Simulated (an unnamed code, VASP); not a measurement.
# Cross-check of TiO2 (Anatase) between VASP and the unnamed code, part 3 of 3

One calculation is typed for both programs; each brings its own data sets and cutoff. How far apart do they land?

VASP 6.6.1 and the unnamed code.

So far. Step 7 (VASP: band structure, LDA, DFT+U): The run ends at a pressure of 1.35 GPa, with forces up to 0.12 eV/Å.

### Step 9. VASP: band structure, r2SCAN, DFT+U (continued)

Level of this step: r2SCAN, DFT+U (Ti d 2 eV), no spin polarisation; plane waves and PAW (Ti_sv, O) (VASP).

Numbers of over 12 decimals in the logs are rounded to 6 here.

From OUTCAR (step 9):

```text
  Total        1.9917126      1.9917126      2.4141487      0.0000000      0.0000000      0.0000000
  in kB       46.8412574     46.8412574     56.7761442      0.0000000      0.0000000      0.0000000
  external PRESSURE =      50.1528864 kB  Pullay stress =       0.0000000 kB

 POSITION                                       TOTAL-FORCE (eV/Angst)
 -----------------------------------------------------------------------------------
      0.00000      1.89210      2.37865        -0.000000     -0.000000     -0.000000
      0.00000      0.00000      0.00000        -0.000000     -0.000000      0.000000
      0.00000      0.00000      7.54019         0.000000      0.000000     -0.189534
      0.00000      1.89210      0.40424         0.000000      0.000000     -0.189534
     -0.00000      1.89210      4.35306        -0.000000     -0.000000      0.189534
      0.00000      0.00000      1.97441         0.000000      0.000000      0.189534
 -----------------------------------------------------------------------------------
    total drift:                                0.000000      0.000000     -0.000000

  FREE ENERGIE OF THE ION-ELECTRON SYSTEM (eV)
  ---------------------------------------------------
  free  energy   TOTEN  =       -67.1733448730 eV

  energy  without entropy=      -67.1733448730  energy(sigma->0) =      -67.17334487

[... 2 parts as in an earlier step ...]

[... 1 further part left out ...]
[key lines of the parts left out:]
E-fermi :   3.3553
```

The run ends at a pressure of 5.02 GPa, with forces up to 0.19 eV/Å.

### Step 10. The unnamed code: band structure, r2SCAN, DFT+U

The same cell, functional, mesh and smearing now go to the unnamed code, which takes its cutoff from its data sets.

The input, input.yaml:

```yaml
crystal:
  lattice:
    - [-1.8921, 1.8921, 4.7573]
    - [1.8921, -1.8921, 4.7573]
    - [1.8921, 1.8921, -4.7573]
  atoms:
    - { symbol: Ti, position: [0.75, 0.25, 0.5] }
    - { symbol: Ti, position: [0.0, 0.0, 0.0] }
    - { symbol: O, position: [0.7924867405, 0.7924867405, 0.0] }
    - { symbol: O, position: [0.5424867405, 0.0424867405, 0.5] }
    - { symbol: O, position: [0.9575132595, 0.4575132595, 0.5] }
    - { symbol: O, position: [0.2075132595, 0.2075132595, 0.0] }
hamiltonian:
  xc: r2scan
  pseudopotentials: { kind: paw }
  hubbard: { sites: [{ species: Ti, l: d, u_eff: 2.0 }] }
kpoints:
  mp_grid: { grid: [8, 8, 8] }
  band_path:
    path:
      - [0.0, 0.0, 0.0]
      - [0.0, 0.0, 0.21429]
      - [0.0, 0.0, 0.42857]
      - [-0.0113, 0.0113, 0.5]
      - [-0.0452, 0.0452, 0.5]
      - [-0.07909, 0.07909, 0.5]
      - [-0.13922, 0.13922, 0.43987]
      - [-0.22942, 0.22942, 0.34968]
      - [-0.28955, 0.28955, 0.28955]
      - [-0.16546, 0.16546, 0.16546]
      - [-0.04136, 0.04136, 0.04136]
      - [0.07143, 0.07143, -0.07143]
      - [0.28571, 0.28571, -0.28571]
      - [0.5, 0.5, -0.5]
      - [0.43987, 0.56013, -0.43987]
      - [0.34968, 0.65032, -0.34968]
      - [0.28955, 0.71045, -0.28955]
      - [0.16546, 0.62026, -0.16546]
      - [0.04136, 0.53006, -0.04136]
      - [0.03571, 0.46429, 0.03571]
      - [0.14286, 0.35714, 0.14286]
      - [0.25, 0.25, 0.25]
      - [0.32143, 0.32143, 0.15597]
      - [0.42857, 0.42857, 0.01493]
      - [0.5, 0.5, -0.07909]
      - [0.5, 0.5, -0.25948]
      - [0.5, 0.5, -0.43987]
      - [0.03571, 0.03571, 0.46429]
      - [0.14286, 0.14286, 0.35714]
      - [0.25, 0.25, 0.25]
    npoints: 1
scf:
  occupations: { method: gaussian, width: 0.03 }
  n_extra_bands: 9
output:
  forces: true
  stress: true
  eigenvalues: true
  write_density: true
  write_potential: true
  elf: true
  volumetric_format: npy
```

Run with:

```bash
$ dft run input.yaml --threads 4 --pin off --max-ram 9216MiB --backend cpu --events-out ev --progress --plain --runs-dir out
```

The program printed:

```text
[...]
Crystal: 6 atoms, lattice volume = 68.125 Å³
Basis set: ecut = 500 eV, 1693 PW (Γ), exchange–correlation on 160×160×160 points (64 copies of the dense FFT grid, shifted against one another)
Bands: 33, of which v1, the nominal top of the filled ones, is band 24 counted from 1 (23 counted from 0)
Symmetry: 16 space group operations
[...]
k-points: 59 of 512
[...]
k-point 0: bands = [... 20 lower, 6.3418, 6.3418, 6.6160, 6.6160, 9.8999, 10.6160, 11.7157, 11.7157, ... 5 higher]
  k-point 1: bands = [... 20 lower, 5.9832, 6.0062, 6.3457, 6.7779, 10.4408, 10.6978, 11.1042, 11.4679, ... 5 higher]
  k-point 2: bands = [... 20 lower, 5.1617, 6.1200, 6.4600, 6.8578, 10.7348, 10.7989, 11.2273, 11.4235, ... 5 higher]
  k-point 58: bands = [... 20 lower, 5.8027, 5.8027, 6.9669, 6.9669, 10.2462, 10.2462, 11.5391, 11.5391, ... 5 higher]
Occupation matrices written to <dir>
[key lines of the parts left out:]
SCF converged after 8 iterations
Free energy (F): -7289.356915 eV
Fermi energy:    8.481286 eV
P = ⅓ Tr σ = 2.5395 GPa (25.395 kbar)
```

The job ended after 12 s (4 threads of Arm Neoverse V1, shared host; peak memory 0.83 GiB; 44 s of CPU time).

### Step 11. Comparison

The two programs side by side:

```csv
quantity,unnamed code,VASP,difference
pressure (GPa),2.54,5.02,-2.48
gap over the path points (eV),2.795,2.853,-0.058
```

Forces (eV/Å; atoms numbered as in POSCAR):

```
atom       unnamed x, y, z          VASP x, y, z
 Ti1   0.000, 0.000, 0.000   0.000, 0.000, 0.000
 Ti2   0.000, 0.000, 0.000   0.000, 0.000, 0.000
  O3  0.000, 0.000, -0.086  0.000, 0.000, -0.190
  O4  0.000, 0.000, -0.086  0.000, 0.000, -0.190
  O5   0.000, 0.000, 0.086   0.000, 0.000, 0.190
  O6   0.000, 0.000, 0.086   0.000, 0.000, 0.190
```

Levels at points of the path, from each program's valence-band top (eV; 4 filled, then empty):

```
k (reciprocal lattice)                                 unnamed                                    VASP
     0.000 0.000 0.000  -0.76 -0.76 -0.49 -0.49 2.79 3.51 4.61  -0.77 -0.77 -0.49 -0.49 2.85 3.62 4.70
     0.000 0.000 0.214  -1.75 -1.11 -0.64 -0.26 3.62 3.70 3.99  -1.75 -1.12 -0.65 -0.27 3.71 3.78 4.10
     0.000 0.000 0.429   -2.49 -1.57 -0.23 0.00 3.84 4.05 4.22   -2.48 -1.59 -0.23 0.00 3.94 4.16 4.32
    -0.011 0.011 0.500  -2.04 -2.04 -0.05 -0.05 3.96 3.96 4.39  -2.08 -2.08 -0.05 -0.05 4.07 4.07 4.50
    -0.045 0.045 0.500  -1.99 -1.99 -0.06 -0.06 3.95 3.95 4.37  -2.02 -2.02 -0.06 -0.06 4.05 4.05 4.48
    -0.079 0.079 0.500  -1.90 -1.90 -0.09 -0.09 3.93 3.93 4.34  -1.92 -1.92 -0.09 -0.09 4.03 4.03 4.45
    -0.139 0.139 0.440  -2.00 -1.36 -0.30 -0.18 3.83 3.85 4.21  -2.02 -1.37 -0.30 -0.18 3.93 3.93 4.33
    -0.229 0.229 0.350  -1.27 -1.07 -0.78 -0.73 3.78 3.90 4.21  -1.27 -1.08 -0.78 -0.73 3.86 4.00 4.33
    -0.290 0.290 0.290  -1.25 -0.98 -0.92 -0.86 3.83 4.13 4.13  -1.26 -0.98 -0.93 -0.87 3.91 4.24 4.24
    -0.165 0.165 0.165  -1.57 -1.00 -0.86 -0.67 3.84 3.95 4.02  -1.57 -1.00 -0.86 -0.68 3.93 4.06 4.12
```

The forces differ by 49 meV/Å r.m.s., which is 54.6 % of the r.m.s. force of 0.09 eV/Å (both taken over all components). Among the levels compared (up to four filled and three empty ones at each point), filled levels agree within 31 meV and empty ones within 132 meV. The unnamed code's pressure holds a Pulay correction of 0.10 GPa; VASP's holds none.

### Step 12. Results

| Property | Result |
| --- | --- |
| r.m.s. force difference (band structure, r2SCAN) | 13 meV/Å |
| difference in gap over the path points (band structure, LDA, DFT+U) | -0.036 eV |
| difference in gap over the path points (band structure, r2SCAN, DFT+U) | -0.058 eV |

In words: The r.m.s. force difference is 13 meV/Å (band structure, r2SCAN), beyond the 12 meV/Å picked in this series as the mark of a large difference. For band structure, r2SCAN: no further run halves the r.m.s. force difference; only the unnamed code's side was varied, and the unnamed code's runs with other potentials lie closer to each other than to VASP, which for this quantity points to VASP's side; this was not tested here. The all-electron run, which needs no data set, lies 14 meV/Å from VASP, against 13 for the unnamed code's PAW result. 1 further run on this material is not shown. How closely two codes agree says nothing of how well the functional describes the real material.

[Lines on the potential files, build, host, timing and source positions are cut from VASP's logs without a mark.]

[Logs are printed without paths, hosts, clocks, repeated set-up lines and the standing remarks that a program may print on its own settings, such as how far it seeks lower states.]

[Hosts, paths, dates, database ids (printed as entryN), source tags and the programs' standing remarks are cut or masked in the printed files.]
